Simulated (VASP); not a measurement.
# Ni3Pt (I4/mmm) in VASP: a series of runs

The runs below take Ni3Pt through single point, with PBEsol.

All numbers are computed with VASP 6.6.1; they aren't measurements. Logs are shortened: lines on timing, memory, paths and dates and some standing lists are left out, and cuts for length are marked.

### 1 The cell of the first run

Symmetry: I4/mmm, No. 139, tetragonal system. Conventional cell: a = 3.654 Å, b = 3.654 Å, c = 7.254 Å, α = 90.00°, β = 90.00°, γ = 90.00°. Within 3.4 Å of Pt (site symmetry 4/mmm) lie 12 Ni at 2.57 to 2.58 Å. Ni (site symmetry 4/mmm) has 8 Ni at 2.57 Å and 4 Pt at 2.58 Å within 3.4 Å. Within 3.4 Å of Ni (site symmetry -4m2) lie 4 Pt at 2.57 Å and 8 Ni at 2.57 to 2.58 Å.

### 2 Single point, PBEsol, collinear spin, ferromagnetic start (12.11 Å³/atom)

INCAR

```
SYSTEM = Ni3Pt
PREC = Accurate
ENCUT = 520
EDIFF = 1E-6
ISMEAR = -1
SIGMA = 0.05
LREAL = .False.
LASPH = .True.
NELM = 150
ALGO = Normal
ISIF = 2
LWAVE = .False.
LCHARG = .False.
ISPIN = 2
MAGMOM = 0 1 1 1
LORBIT = 11
LMAXMIX = 4
GGA = PS
NBANDS = 32
```

KPOINTS

```
Automatic mesh
0
Gamma
  10 10 10
  0 0 0
```

POSCAR

```
Ni3Pt
1.0
   -1.8268875349      1.8268875349      3.6272497763
    1.8268875349     -1.8268875349      3.6272497763
    1.8268875349      1.8268875349     -3.6272497763
Pt Ni
1 3
Direct
    0.0000000000      0.0000000000      0.0000000000
    0.5000000000      0.5000000000      0.0000000000
    0.2500000000      0.7500000000      0.5000000000
    0.7500000000      0.2500000000      0.5000000000
```

Potentials or basis: VASP PAW PBE potentials, release 64 (Pt, Ni).

Launch:

```
$ cat potpaw_PBE.64/Pt/POTCAR potpaw_PBE.64/Ni/POTCAR > POTCAR
$ mpirun -np 1 vasp_std > vasp.out
```

OUTCAR:

```text
SYSTEM = Ni3Pt
   PREC = Accurate
   ENCUT = 520
   EDIFF = 1E-6
   ISMEAR = -1
   LREAL = .False.
   LASPH = .True.
   NELM = 150
   ISIF = 2
   ISPIN = 2
   LORBIT = 11
   GGA = PS

 ion  position               nearest neighbor table
   1  0.000  0.000  0.000-   4 2.57   3 2.57   3 2.57   4 2.57   3 2.57   4 2.57   4 2.57   3 2.57
                             2 2.58   2 2.58   2 2.58   2 2.58
   2  0.500  0.500  0.000-   3 2.57   4 2.57   3 2.57   4 2.57   3 2.57   4 2.57   3 2.57   4 2.57
                             1 2.58   1 2.58   1 2.58   1 2.58
   3  0.250  0.750  0.500-   1 2.57   2 2.57   1 2.57   2 2.57   1 2.57   2 2.57   1 2.57   2 2.57
                             4 2.58   4 2.58   4 2.58   4 2.58
   4  0.750  0.250  0.500-   2 2.57   1 2.57   1 2.57   2 2.57   1 2.57   2 2.57   2 2.57   1 2.57
                             3 2.58   3 2.58   3 2.58   3 2.58

  LATTYP: Found a body centered tetragonal cell.
 ALAT       =     3.6537750698
 C/A-ratio  =     1.9854806095

  Lattice vectors:

 A1 = (  -1.8268875349,   1.8268875349,   3.6272497763)
 A2 = (   1.8268875349,  -1.8268875349,   3.6272497763)
 A3 = (   1.8268875349,   1.8268875349,  -3.6272497763)

Analysis of symmetry for initial positions (statically):
=====================================================================
 Subroutine PRICEL returns:
 Original cell was already a primitive cell.

 Routine SETGRP: Setting up the symmetry group for a
 body centered tetragonal supercell.

 Subroutine GETGRP returns: Found 16 space group operations
 (whereof 16 operations were pure point group operations)
 out of a pool of 16 trial point group operations.

The static configuration has the point symmetry D_4h.

Analysis of symmetry for dynamics (positions and initial velocities):
=====================================================================
 Subroutine PRICEL returns:
 Original cell was already a primitive cell.

 Routine SETGRP: Setting up the symmetry group for a
 body centered tetragonal supercell.

 Subroutine GETGRP returns: Found 16 space group operations
 (whereof 16 operations were pure point group operations)
 out of a pool of 16 trial point group operations.

The dynamic configuration has the point symmetry D_4h.

Analysis of structural, dynamic, and magnetic symmetry:
=====================================================================
 Subroutine PRICEL returns:
 Original cell was already a primitive cell.

 Routine SETGRP: Setting up the symmetry group for a
 body centered tetragonal supercell.

 Subroutine GETGRP returns: Found 16 space group operations
 (whereof 16 operations were pure point group operations)
 out of a pool of 16 trial point group operations.

The overall configuration has the point symmetry D_4h.

 Subroutine INISYM returns: Found 16 space group operations
 (whereof 16 operations are pure point group operations),
 and found     1 'primitive' translations

----------------------------------------------------------------------------------------

                                     Primitive cell

  volume of cell :      48.4240

  direct lattice vectors                    reciprocal lattice vectors
    -1.826887535  1.826887535  3.627249776     0.000000000  0.273689535  0.137845484
     1.826887535 -1.826887535  3.627249776     0.273689535  0.000000000  0.137845484
     1.826887535  1.826887535 -3.627249776     0.273689535  0.273689535  0.000000000

  length of vectors
     4.453310799  4.453310799  4.453310799     0.306443044  0.306443044  0.387055452

  position of ions in fractional coordinates (direct lattice)
     0.000000000  0.000000000  0.000000000
     0.500000000  0.500000000  0.000000000
     0.250000000  0.750000000  0.500000000
     0.750000000  0.250000000  0.500000000

  ion indices of the primitive-cell ions
   primitive index   ion index
                 1           1
                 2           2
                 3           3
                 4           4

----------------------------------------------------------------------------------------

 KPOINTS: Automatic mesh

Automatic generation of k-mesh.
 Grid dimensions read from file:
 generate k-points for:   10   10   10

 Generating k-lattice:

  Cartesian coordinates                     Fractional coordinates (reciprocal lattice)
     0.000000000  0.027368954  0.013784548     0.100000000  0.000000000 -0.000000000
     0.027368954  0.000000000  0.013784548     0.000000000  0.100000000 -0.000000000
     0.027368954  0.027368954  0.000000000     0.000000000  0.000000000  0.100000000

  Length of vectors
     0.030644304  0.030644304  0.038705545

  Shift w.r.t. Gamma in fractional coordinates (k-lattice)
     0.000000000  0.000000000  0.000000000

 Subroutine IBZKPT returns following result:
 ===========================================

 Found    102 irreducible k-points:

 Following reciprocal coordinates:
            Coordinates               Weight
[... 69 lines left out ...]
  ---------------------------------------------------
  ext. energy  EPLUGINS =         0.00000000
  ---------------------------------------------------
  free energy    TOTEN  =       -25.62274032 eV

  energy without entropy =      -25.57156859  energy(sigma->0) =      -25.59715446

 E-fermi :   9.6006     XC(G=0): -13.3993

 val. band max:        9.5991111360   @ k =   0.5000   0.2000   0.1000
 cond. band min:       9.6019127182   @ k =  -0.3000   0.1000  -0.0000
 fundamental gap:      0.0028015822
 Fermi energy:         9.6005556084

 spin component 1

 k-point     1 :       0.0000    0.0000    0.0000
  band No.  band energies     occupation
      1       0.2056      1.00000
      2       4.1043      1.00000
      3       4.4619      1.00000
      4       4.6056      1.00000
      5       5.3466      1.00000
      6       5.3466      1.00000
[... 24 lines left out ...]
     31      21.4262      0.00000
     32      23.1023      0.00000

 k-point     2 :       0.1000   -0.0000    0.0000
  band No.  band energies     occupation
      1       0.3695      1.00000
      2       4.1772      1.00000
      3       4.5175      1.00000
      4       4.6597      1.00000
      5       5.2657      1.00000
      6       5.3213      1.00000
[... 24 lines left out ...]
     31      21.8171      0.00000
     32      22.7253      0.00000
[... 733 lines left out ...]
     31      25.3910      0.00000
     32      25.5207      0.00000

 k-point    24 :       0.4000    0.3000    0.0000
  band No.  band energies     occupation
      1       3.5353      1.00000
      2       4.1778      1.00000
      3       4.4653      1.00000
      4       4.8679      1.00000
      5       5.5010      1.00000
      6       5.7989      1.00000
[... 24 lines left out ...]
     31      26.2545      0.00000
     32      26.8809      0.00000

 [... further k-points ...]

 spin component 2

 k-point     1 :       0.0000    0.0000    0.0000
  band No.  band energies     occupation
      1       0.2190      1.00000
      2       4.3480      1.00000
      3       4.6630      1.00000
      4       5.0103      1.00000
      5       5.6213      1.00000
      6       5.6213      1.00000
[... 24 lines left out ...]
     31      21.5618      0.00000
     32      23.1481      0.00000

 k-point     2 :       0.1000   -0.0000    0.0000
  band No.  band energies     occupation
      1       0.3830      1.00000
      2       4.4195      1.00000
      3       4.7199      1.00000
      4       5.0592      1.00000
      5       5.5412      1.00000
      6       5.6092      1.00000
[... 24 lines left out ...]
     31      21.9257      0.00000
     32      22.7906      0.00000
[... 733 lines left out ...]
     31      25.5065      0.00000
     32      25.6289      0.00000

 k-point    24 :       0.4000    0.3000    0.0000
  band No.  band energies     occupation
      1       3.6917      1.00000
      2       4.3519      1.00000
      3       4.7156      1.00000
      4       5.1446      1.00000
      5       5.7422      1.00000
      6       6.0886      1.00000
[... 24 lines left out ...]
     31      26.3594      0.00000
     32      26.9598      0.00000

 [... further k-points ...]

------------------------ aborting loop because EDIFF is reached ----------------------------------------

  FORCE on cell =-STRESS in cart. coord.  units (eV):
  Direction    XX          YY          ZZ          XY          YZ          ZX
  --------------------------------------------------------------------------------------
  -------------------------------------------------------------------------------------
  Total       -2.5945850     -2.5945850     -2.5211142      0.0000000     -0.0000000      0.0000000
  in kB      -85.8454749    -85.8454749    -83.4145917      0.0000000     -0.0000000      0.0000000
  external PRESSURE =     -85.0351805 kB  Pullay stress =       0.0000000 kB

 VOLUME and BASIS-vectors are now :
 -----------------------------------------------------------------------------
  energy-cutoff  :      520.00
  volume of cell :       48.42
      direct lattice vectors                 reciprocal lattice vectors
    -1.826887535  1.826887535  3.627249776     0.000000000  0.273689535  0.137845484
     1.826887535 -1.826887535  3.627249776     0.273689535  0.000000000  0.137845484
     1.826887535  1.826887535 -3.627249776     0.273689535  0.273689535  0.000000000

 POSITION                                       TOTAL-FORCE (eV/Angst)
 -----------------------------------------------------------------------------------
      0.00000      0.00000      0.00000         0.000000     -0.000000     -0.000000
      0.00000      0.00000      3.62725         0.000000     -0.000000     -0.000000
      1.82689      0.00000      1.81362         0.000000      0.000000      0.000000
      0.00000      1.82689      1.81362        -0.000000     -0.000000     -0.000000
 -----------------------------------------------------------------------------------
    total drift:                               -0.000000      0.000000      0.000000

  FREE ENERGIE OF THE ION-ELECTRON SYSTEM (eV)
  ---------------------------------------------------
  free  energy   TOTEN  =       -25.6227403234 eV

  energy  without entropy=      -25.5715685946  energy(sigma->0) =      -25.59715446

 total charge

# of ion       s       p       d       tot
------------------------------------------
    1        0.732   0.656   8.033   9.422
    2        0.464   0.476   8.318   9.257
    3        0.465   0.480   8.306   9.252
    4        0.465   0.480   8.306   9.252
--------------------------------------------------
tot          2.127   2.093  32.962  37.182

 magnetization (x)

# of ion       s       p       d       tot
------------------------------------------
    1       -0.005  -0.032   0.398   0.361
    2       -0.005  -0.014   0.681   0.661
    3       -0.005  -0.016   0.710   0.689
    4       -0.005  -0.016   0.710   0.689
--------------------------------------------------
tot         -0.021  -0.078   2.500   2.401
```

Wall time 5.8 min (1 thread of Intel Xeon Platinum 8488C (Sapphire Rapids), shared host); peak memory 0.41 GiB.

What came out:

* Free energy: -25.6227 eV
* Pressure: -8.5 GPa
* Net moment: 2.37 μB per cell
* Site moments: Pt +0.36; Ni +0.66, +0.69 (each value once) μB
* Valence electrons inside the program's atomic spheres: Pt 9.42; Ni 9.26, 9.25 (each value once)

Caveat: the cell stands under tension; the PAW data sets were made with another functional, which shifts forces and pressure a little; spin-orbit coupling is left out, which moves the levels of the heavy elements.

### 3 Single point, PBEsol, collinear spin, ferromagnetic start (12.34 Å³/atom)

This run uses another cell than the first one, of 12.34 Å³/atom.

INCAR

```
SYSTEM = Ni3Pt
  ALGO = Fast
  EDIFF = 1E-6
  ENCUT = 520
  GGA = PS
  ISIF = 2
  ISMEAR = -1
  ISPIN = 2
  LASPH = .True.
  LCHARG = .True.
  LELF = .True.
  LMAXMIX = 4
  LORBIT = 11
  LREAL = .False.
  LVHAR = .True.
  LWAVE = .False.
  MAGMOM = 0 1 1 1
  NBANDS = 32
  NELM = 150
  PREC = Accurate
  SIGMA = 0.05
```

KPOINTS

```
k-points
0
Gamma
  10 10 10
  0 0 0
```

POSCAR

```
Ni3Pt
1.0
   -1.8387507734      1.8387507734      3.6508040062
    1.8387507734     -1.8387507734      3.6508040062
    1.8387507734      1.8387507734     -3.6508040062
Pt Ni
1 3
Direct
    0.0000000000      0.0000000000      0.0000000000
    0.5000000000      0.5000000000      0.0000000000
    0.2500000000      0.7500000000      0.5000000000
    0.7500000000      0.2500000000      0.5000000000
```

Potentials or basis: VASP PAW PBE potentials, release 64 (Pt, Ni).

Launch:

```
$ cat potpaw_PBE.64/Pt/POTCAR potpaw_PBE.64/Ni/POTCAR > POTCAR
$ mpirun -np 1 vasp_std > vasp.out
```

It took 6.3 min on 1 thread of AMD EPYC 9R45 (Zen 5), shared host; peak memory 0.38 GiB.

It converged, with:

| Item | Value |
| --- | --- |
| Free energy | -25.5627 eV |
| Pressure | -11.9 GPa |
| Net moment | 2.41 μB per cell |
| Site moments | Pt +0.36; Ni +0.68, +0.70 (each value once) μB |
| Valence electrons inside the program's atomic spheres | Pt 9.38; Ni 9.22 |

Stress tensor (GPa, compression positive):
```
-11.99   0.00   0.00
  0.00 -11.99   0.00
  0.00   0.00 -11.80
```

Levels at points of the mesh, in eV from the Fermi level:
Spin up:
| k point | band 17 | band 18 | band 19 | band 20 | band 21 | band 22 | band 23 | band 24 | band 25 | band 26 |
| --- | --- | --- | --- | --- | --- | --- | --- | --- | --- | --- |
| (0.00, 0.00, 0.00) | -0.65 | -0.47 | -0.38 | -0.38 | 0.00 | 2.26 | 7.13 | 7.13 | 8.27 | 8.27 |
| (0.50, 0.00, 0.00) | -1.45 | -1.41 | -0.95 | -0.62 | -0.59 | -0.19 | 3.37 | 4.64 | 8.13 | 9.39 |
| (0.50, 0.50, 0.00) | -0.66 | -0.58 | -0.45 | -0.42 | -0.36 | -0.29 | 0.58 | 1.42 | 5.36 | 6.22 |
| (0.50, 0.50, 0.50) | -0.65 | -0.49 | -0.34 | -0.29 | -0.29 | -0.03 | 2.11 | 2.11 | 8.45 | 9.81 |
Spin down:
| k point | band 17 | band 18 | band 19 | band 20 | band 21 | band 22 |
| --- | --- | --- | --- | --- | --- | --- |
| (0.00, 0.00, 0.00) | 0.13 | 0.18 | 0.41 | 0.41 | 0.72 | 2.27 |
| (0.50, 0.00, 0.00) | -0.80 | -0.78 | -0.12 | 0.09 | 0.11 | 0.40 |
| (0.50, 0.50, 0.00) | -0.39 | -0.29 | 0.06 | 0.16 | 0.23 | 0.29 |
| (0.50, 0.50, 0.50) | 0.07 | 0.18 | 0.25 | 0.47 | 0.47 | 0.70 |

Caveat: the cell stands under tension; the PAW data sets were made with another functional, which shifts forces and pressure a little; spin-orbit coupling is left out, which moves the levels of the heavy elements.

### 4 Single point, PBEsol, collinear spin, ferromagnetic start (12.58 Å³/atom)

This run uses another cell than the first one, of 12.58 Å³/atom.

INCAR

```
SYSTEM = Ni3Pt
PREC = Accurate
ENCUT = 520
EDIFF = 1E-6
ISMEAR = -1
SIGMA = 0.05
LREAL = .FALSE.
LASPH = .TRUE.
NELM = 150
ALGO = Normal
ISIF = 2
LWAVE = .FALSE.
LCHARG = .TRUE.
ISPIN = 2
MAGMOM = 0 1 1 1
LORBIT = 11
LMAXMIX = 4
GGA = PS
LELF = .TRUE.
LVHAR = .TRUE.
NBANDS = 32
```

KPOINTS

```
regular mesh
0
G
  10 10 10
  0 0 0
```

POSCAR

```
Ni3Pt
1.0
   -1.8504628775      1.8504628775      3.6740581619
    1.8504628775     -1.8504628775      3.6740581619
    1.8504628775      1.8504628775     -3.6740581619
Pt Ni
1 3
Direct
    0.0000000000      0.0000000000      0.0000000000
    0.5000000000      0.5000000000      0.0000000000
    0.2500000000      0.7500000000      0.5000000000
    0.7500000000      0.2500000000      0.5000000000
```

Launch:

```
$ cat potpaw_PBE.64/Pt/POTCAR potpaw_PBE.64/Ni/POTCAR > POTCAR
$ mpirun -np 1 vasp_std > vasp.out
```

Wall time 5.9 min (1 thread of AMD EPYC 9R45 (Zen 5), shared host); peak memory 0.38 GiB.

The run converged. Its results:

| Quantity | Value |
| --- | --- |
| Free energy | -25.4825 eV |
| Pressure | -15.3 GPa |
| Net moment | 2.44 μB per cell |
| Site moments | Pt +0.36; Ni +0.69, +0.71 (each value once) μB |
| Valence electrons inside the program's atomic spheres | Pt 9.34; Ni 9.19, 9.18 (each value once) |

Stress tensor (GPa, compression positive):
```
-15.33   0.00   0.00
  0.00 -15.33   0.00
  0.00   0.00 -15.18
```

Levels at points of the mesh, in eV from the Fermi level:
Spin up:
```csv
k point,band 18,band 19,band 20,band 21,band 22,band 23,band 24,band 25
"(0.00, 0.00, 0.00)",-0.49,-0.40,-0.40,-0.03,2.26,7.04,7.04,8.15
"(0.50, 0.00, 0.00)",-1.40,-0.96,-0.63,-0.60,-0.21,3.31,4.55,8.02
"(0.50, 0.50, 0.00)",-0.59,-0.46,-0.43,-0.32,-0.24,0.55,1.36,5.22
"(0.50, 0.50, 0.50)",-0.50,-0.35,-0.32,-0.32,-0.06,2.11,2.11,8.28
```
Spin down:
```
           k point  band 17  band 18  band 19  band 20  band 21  band 22
(0.00, 0.00, 0.00)     0.13     0.18     0.40     0.40     0.69     2.26
(0.50, 0.00, 0.00)    -0.77    -0.75    -0.11     0.09     0.11     0.39
(0.50, 0.50, 0.00)    -0.35    -0.25     0.06     0.16     0.23     0.28
(0.50, 0.50, 0.50)     0.06     0.18     0.24     0.46     0.46     0.68
```

Caveat: the cell stands under tension; the PAW data sets were made with another functional, which shifts forces and pressure a little; spin-orbit coupling is left out, which moves the levels of the heavy elements.

### 5 Summary

| cell | gap on the mesh (eV) | pressure (GPa) | moment (μB) |
| --- | --- | --- | --- |
| a = 4.453 Å, angles 131.6, 131.6, 70.9°, 4 atoms | none | -8.5 | 2.37 |
| a = 4.482 Å, angles 131.6, 131.6, 70.9°, 4 atoms | none | -11.9 | 2.41 |
| a = 4.511 Å, angles 131.6, 131.6, 70.9°, 4 atoms | none | -15.3 | 2.44 |

Alike in all rows: task single point; level PBEsol; potentials or basis VASP PAW PBE potentials, release 64 (Pt, Ni); spin collinear, ferromagnetic start; k mesh 10 × 10 × 10; cutoff (eV) 520; smearing fermi-dirac 0.05 eV.

Caveats: the cell stands under tension; the PAW data sets were made with another functional, which shifts forces and pressure a little; spin-orbit coupling is left out, which moves the levels of the heavy elements.

Absolute energies hang on the potentials; compare differences alone.
